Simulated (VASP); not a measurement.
## Native point defects of HfB2

Which native defect is cheapest in HfB2, and how does that change with the growth condition? The start is a cell from a database of measured crystal structures.

Program: VASP 6.6.1. Level of theory: LDA; plane waves and PAW (Hf, B), in the first sound run; inputs show where later runs differ. Results are calculated unless marked as measured.

**1. The host crystal**

Symmetry: P6/mmm, No. 191, hexagonal system. The conventional cell has a = 3.140 Å, b = 3.140 Å, c = 3.480 Å, α = 90.00°, β = 90.00°, γ = 120.00°. Hf has 12 B at 2.51 Å nearest. Nearest to B lie 3 B at 1.81 Å and 6 Hf at 2.51 Å. Farther neighbours are not listed.

Coordinates:

```xyz
3
Lattice="3.1400 0.0000 0.0000 -1.5700 2.7193 0.0000 0.0000 0.0000 3.4800" Properties=species:S:1:pos:R:3 pbc="T T T"
Hf    0.0000    0.0000    0.0000
B     1.5700    0.9064    1.7400
B     0.0000    1.8129    1.7400
```

**2. Relaxing the host crystal**

The later steps need the crystal at this functional's own lattice; a raised cutoff keeps the stress reliable while the cell changes.

INCAR reads:

```
SYSTEM = HfB2
PREC = Accurate
ENCUT = 420
EDIFF = 1E-06
NELM = 120
ISMEAR = 0
SIGMA = 0.05
LREAL = .FALSE.
ALGO = Normal
GGA = CA
NBANDS = 11
LASPH = .TRUE.
LORBIT = 11
LWAVE = .FALSE.
LCHARG = .FALSE.
KPAR = 8
IBRION = 2
NSW = 40
ISIF = 3
EDIFFG = -0.02
POTIM = 0.4
```

POSCAR reads:

```
HfB2
1.0
    3.1400000000      0.0000000000      0.0000000000
   -1.5700000000      2.7193197679      0.0000000000
    0.0000000000      0.0000000000      3.4800000000
Hf B
1 2
Direct
    0.0000000000      0.0000000000      0.0000000000
    0.6666666667      0.3333333333      0.5000000000
    0.3333333333      0.6666666667      0.5000000000
```

KPOINTS reads:

```
Automatic mesh
0
Gamma
7 7 6
0 0 0
```

The projector-augmented-wave data sets are Hf and B (LDA family, release 64).

Run with:

```sh
mpirun -np 8 vasp_std
```

The program printed:

```text
[banner, memory and clock lines left out]
running    8 mpi-ranks, on    1 nodes
 distrk:  each k-point on    1 cores,    8 groups
 distr:  one band on    1 cores,    1 groups

 POSCAR found type information on POSCAR HfB
 POSCAR found :  2 types and       3 ions
|                                                                             |
|           W    W    AA    RRRRR   N    N  II  N    N   GGGG   !!!           |
|           W    W   A  A   R    R  NN   N  II  NN   N  G    G  !!!           |
|           W    W  A    A  R    R  N N  N  II  N N  N  G       !!!           |
|           W WW W  AAAAAA  RRRRR   N  N N  II  N  N N  G  GGG   !            |
|           WW  WW  A    A  R   R   N   NN  II  N   NN  G    G                |
|           W    W  A    A  R    R  N    N  II  N    N   GGGG   !!!           |
|                                                                             |
|     For optimal performance we recommend to set                             |
|       NCORE = 2 up to number-of-cores-per-socket                            |
|     NCORE specifies how many cores store one orbital (NPAR=cpu/NCORE).      |
|     This setting can greatly improve the performance of VASP for DFT.       |
|     The default, NCORE=1 might be grossly inefficient on modern             |
|     multi-core architectures or massively parallel machines. Do your        |
|     Unfortunately you need to use the default for GW and RPA                |
|     calculations (for HF NCORE is supported but not extensively tested      |
|     yet).                                                                   |
|                                                                             |

 LDA part: xc-table for (Slater(with rela. corr.)+CA(PZ))
 , standard interpolation
 POSCAR, INCAR and KPOINTS ok, starting setup
 FFT: planning ... GRIDC
 FFT: planning ... GRID_SOFT
 FFT: planning ... GRID
 WAVECAR not read
 entering main loop
       N       E                     dE             d eps       ncg     rms          rms(c)
DAV:   1    -0.155322372123E+01   -0.15532E+01   -0.39073E+03   704   0.660E+02
DAV:   2    -0.306653960691E+02   -0.29112E+02   -0.28160E+02   965   0.117E+02
DAV:   3    -0.314921339085E+02   -0.82674E+00   -0.82149E+00   973   0.178E+01
DAV:   4    -0.314961215237E+02   -0.39876E-02   -0.39853E-02   981   0.121E+00
DAV:   5    -0.314961289042E+02   -0.73805E-05   -0.73811E-05   948   0.466E-02    0.204E+01
DAV:   6    -0.292191934921E+02    0.22769E+01   -0.49612E+00   890   0.113E+01    0.103E+01
DAV:   7    -0.290287215188E+02    0.19047E+00   -0.85815E-01   948   0.508E+00    0.262E+00
DAV:   8    -0.290004466240E+02    0.28275E-01   -0.90898E-02   868   0.163E+00    0.614E-01
DAV:   9    -0.289975556574E+02    0.28910E-02   -0.12854E-02   858   0.597E-01    0.212E-01
DAV:  10    -0.289974125023E+02    0.14316E-03   -0.15227E-03   834   0.212E-01    0.552E-02
DAV:  11    -0.289973660130E+02    0.46489E-04   -0.95541E-05   883   0.600E-02    0.201E-02
DAV:  12    -0.289973642330E+02    0.17800E-05   -0.14287E-05   940   0.210E-02    0.722E-03
DAV:  13    -0.289973641727E+02    0.60346E-07   -0.48950E-07   434   0.445E-03
   1 F= -.28997364E+02 E0= -.28997076E+02  d E =-.289974E+02
 curvature:   0.00 expect dE= 0.000E+00 dE for cont linesearch  0.000E+00
 trial: gam= 0.00000 g(F)=  0.137E-48 g(S)=  0.120E+00 ort = 0.000E+00 (trialstep = 0.100E+01)
 search vector abs. value=  0.120E+00
 bond charge predicted
       N       E                     dE             d eps       ncg     rms          rms(c)
DAV:   1    -0.290129600120E+02   -0.15596E-01   -0.10898E+00   704   0.102E+01    0.312E+00
DAV:   2    -0.290035069117E+02    0.94531E-02   -0.15229E-02   970   0.750E-01    0.184E+00
DAV:   4    -0.289999634315E+02    0.13620E-03   -0.31529E-04   902   0.982E-02    0.201E-02
DAV:   5    -0.289999649975E+02   -0.15660E-05   -0.80231E-06   848   0.219E-02    0.768E-03
DAV:   6    -0.289999650025E+02   -0.50090E-08   -0.77257E-07   538   0.442E-03
   2 F= -.28999965E+02 E0= -.28999677E+02  d E =-.260083E-02
[...]
3 F= -.29029119E+02 E0= -.29028832E+02  d E =-.317552E-01
[...]
4 F= -.29029114E+02 E0= -.29028826E+02  d E =-.317494E-01
 curvature:  -0.24 expect dE=-0.609E-04 dE for cont linesearch -0.630E-05
 ZBRENT: accuracy reached
 trial: gam= 0.01688 g(F)=  0.542E-48 g(S)=  0.254E-03 ort =-0.178E-02 (trialstep = 0.905E+00)
 search vector abs. value=  0.228E-03
 bond charge predicted
       N       E                     dE             d eps       ncg     rms          rms(c)
DAV:   1    -0.290292553250E+02   -0.14093E-03   -0.28309E-03   766   0.375E-01    0.393E-02
DAV:   2    -0.290292341664E+02    0.21159E-04   -0.85768E-05   950   0.569E-02    0.226E-02
DAV:   3    -0.290292317032E+02    0.24631E-05   -0.68275E-06   951   0.154E-02    0.110E-02
DAV:   4    -0.290292312584E+02    0.44481E-06   -0.67486E-07   433   0.512E-03
   5 F= -.29029231E+02 E0= -.29028943E+02  d E =-.117734E-03
 trial-energy change:   -0.000118  1 .order   -0.000119   -0.000203   -0.000035
 step:   1.0977(harm=  1.0977)  dis= 0.00000  next Energy=   -29.029236 (dE=-0.123E-03)
 reached required accuracy - stopping structural energy minimisation
```

The job ended after 5 s (8 MPI ranks of Intel Xeon 6975P-C (Granite Rapids), shared host; peak memory 1.1 GiB).

Lines that name or quote the potential files are left out of all logs, and their timing lines are given in words.

Parts of OUTCAR (step 2):

```text
ion  position               nearest neighbor table
   1  0.000  0.000  0.000-   2 2.51   3 2.51   2 2.51   3 2.51   2 2.51   2 2.51   3 2.51   3 2.51
                             2 2.51   2 2.51   3 2.51   3 2.51
   2  0.667  0.333  0.500-   3 1.81   3 1.81   3 1.81   1 2.51   1 2.51   1 2.51   1 2.51   1 2.51
                             1 2.51
   3  0.333  0.667  0.500-   2 1.81   2 1.81   2 1.81   1 2.51   1 2.51   1 2.51   1 2.51   1 2.51
                             1 2.51

  LATTYP: Found a hexagonal cell.
 ALAT       =     3.1400000000
 C/A-ratio  =     1.1082802548

 Subroutine GETGRP returns: Found 24 space group operations
 (whereof 24 operations were pure point group operations)

The static configuration has the point symmetry D_6h.

 Found     32 irreducible k-points:

   k-points           NKPTS =     32   k-points in BZ     NKDIM =     32   number of bands    NBANDS=     11

   dimension x,y,z NGX =    24 NGY =   24 NGZ =   24
   dimension x,y,z NGXF=    48 NGYF=   48 NGZF=   48

   ENCUT  =  420.0 eV  30.87 Ry    5.56 a.u.   5.25  5.25  5.82*2*pi/ulx,y,z

   NELECT =      10.0000    total number of electrons

 k-points in reciprocal lattice and weights: Automatic mesh
   0.00000000  0.00000000  0.00000000       0.003
   0.14285714  0.00000000  0.00000000       0.020
   0.28571429  0.00000000  0.00000000       0.020
   0.42857143  0.00000000  0.00000000       0.020
   0.14285714  0.14285714  0.00000000       0.020
   0.28571429  0.14285714  0.00000000       0.041
   0.42857143  0.14285714  0.00000000       0.020
   0.28571429  0.28571429  0.00000000       0.020
   0.00000000  0.00000000  0.16666667       0.007
[...]
0.42857143  0.14285714  0.50000000       0.020
   0.28571429  0.28571429  0.50000000       0.020

 average (electrostatic) potential at core
       1 -32.4946       2 -29.4834       3 -29.4834

 E-fermi :   8.0914

 k-point     1 :       0.0000    0.0000    0.0000
  band No.  band energies     occupation
      1      -5.4778      2.00000
      2       5.2068      2.00000
      3       5.3161      2.00000
      4       5.3161      2.00000
      5       5.5985      2.00000
      6      12.4397      0.00000
      7      12.4397      0.00000
      8      13.1195      0.00000
      9      13.1195      0.00000
     10      13.4488      0.00000
    ...

 k-point     2 :       0.1429    0.0000    0.0000
  band No.  band energies     occupation
      1      -5.0505      2.00000
      2       4.2346      2.00000
      3       5.2056      2.00000
      4       5.2975      2.00000
      5       5.6158      2.00000
      6      11.1285      0.00000
      7      12.1204      0.00000
      8      12.1408      0.00000
      9      12.8279      0.00000
     10      14.4483      0.00000
    ...

 k-point     3 :       0.2857    0.0000    0.0000
  band No.  band energies     occupation
      1      -3.8745      2.00000
      2       2.1582      2.00000
      3       4.5307      2.00000
      4       5.1131      2.00000
      5       5.9263      2.00000
      6      10.6946      0.00000
      7      11.5551      0.00000
      8      11.7927      0.00000
      9      12.5985      0.00000
     10      14.7537      0.00000
    ...

  Total        0.0385682      0.0385682      0.0081566     -0.0000000      0.0000000     -0.0000000
  in kB        2.1562188      2.1562188      0.4560073     -0.0000000      0.0000000     -0.0000000
  external PRESSURE =       1.5894816 kB  Pullay stress =       0.0000000 kB

  energy-cutoff  :      420.00
  volume of cell :       28.66
      direct lattice vectors                 reciprocal lattice vectors
     3.104552638 -0.000000000 -0.000000000     0.322107600  0.185968910 -0.000000000
    -1.552276319  2.688621452  0.000000000     0.000000000  0.371937819  0.000000000
     0.000000000 -0.000000000  3.433354469     0.000000000 -0.000000000  0.291260343

 POSITION                                       TOTAL-FORCE (eV/Angst)
 -----------------------------------------------------------------------------------
     -0.00000      0.00000      0.00000        -0.000000      0.000000     -0.000000
      1.55228      0.89621      1.71668         0.000000     -0.000000      0.000000
     -0.00000      1.79241      1.71668        -0.000000      0.000000     -0.000000
 -----------------------------------------------------------------------------------
    total drift:                                0.000000     -0.000000      0.000000

  FREE ENERGIE OF THE ION-ELECTRON SYSTEM (eV)
  ---------------------------------------------------
  free  energy   TOTEN  =       -29.0292312584 eV

  energy  without entropy=      -29.0286555041  energy(sigma->0) =      -29.02894338

 reached required accuracy - stopping structural energy minimisation

 total charge
# of ion       s       p       d       tot
------------------------------------------
    1        0.485   0.758   2.634   3.878
    2        0.669   1.316   0.000   1.986
    3        0.669   1.316   0.000   1.986
--------------------------------------------------
tot          1.824   3.391   2.634   7.849

[... 3 further parts left out ...]
```

The k-mesh is coarse for a metal. The data set Hf keeps the semicore shell frozen, which is cheaper and a little less accurate. The run keeps the 24 symmetry operations of its start, so it cannot find a distortion of lower symmetry.

Relaxation path:

| step | energy less that of the first step (eV) | largest force (eV/Å) | pressure (GPa) | volume (Å³) |
| --- | --- | --- | --- | --- |
| 1 | 0.0000 | 0.0000 | -9.52 | 29.71 |
| 2 | -0.0026 | 0.0000 | 10.22 | 27.74 |
| 3 | -0.0318 | 0.0000 | -0.05 | 28.68 |
| 4 | -0.0317 | 0.0000 | 0.15 | 28.66 |
| 5 | -0.0319 | 0.0000 | 0.16 | 28.66 |

| conventional cell, symmetrised | before | after | change |
| --- | --- | --- | --- |
| a (Å) | 3.140 | 3.105 | -1.1 % |
| b (Å) | 3.140 | 3.105 | -1.1 % |
| c (Å) | 3.480 | 3.433 | -1.3 % |
| volume (Å³/atom) | 9.90 | 9.55 | -3.6 % |

Final coordinates:

```
Hf B
1.0
     3.10455    0.00000    0.00000
    -1.55228    2.68862    0.00000
     0.00000    0.00000    3.43335
Hf B
1 2
Direct
  0.00000 0.00000 0.00000
  0.66667 0.33333 0.50000
  0.33333 0.66667 0.50000
```

Numbers from this step:

| Quantity | Value |
| --- | --- |
| electronic cycles | 30 |
| electrons | 10 |
| free energy (TOTEN) | -29.03 eV |
| energy at zero smearing | -29.03 eV |
| Fermi energy | 8.091 eV |
| labelled metallic, from the levels on this mesh | yes |

The run ended after 5 ionic steps, 0.032 eV below its first step, once forces and stress met EDIFFG = -0.02.

[end of part 1 of 6]

[Lines on the potential files, build, host, timing and source positions are cut from VASP's logs without a mark.]

[Logs are printed without paths, hosts, clocks, repeated set-up lines and the standing remarks that a program may print on its own settings, such as how far it seeks lower states.]

[Hosts, paths, dates, database ids (printed as entryN), source tags and the programs' standing remarks are cut or masked in the printed files.]

[In band tables of VASP the shares of atoms and orbitals are scaled to a sum of 1 inside the atoms' spheres.]

[Runs that stopped without an error message from VASP are left out.]
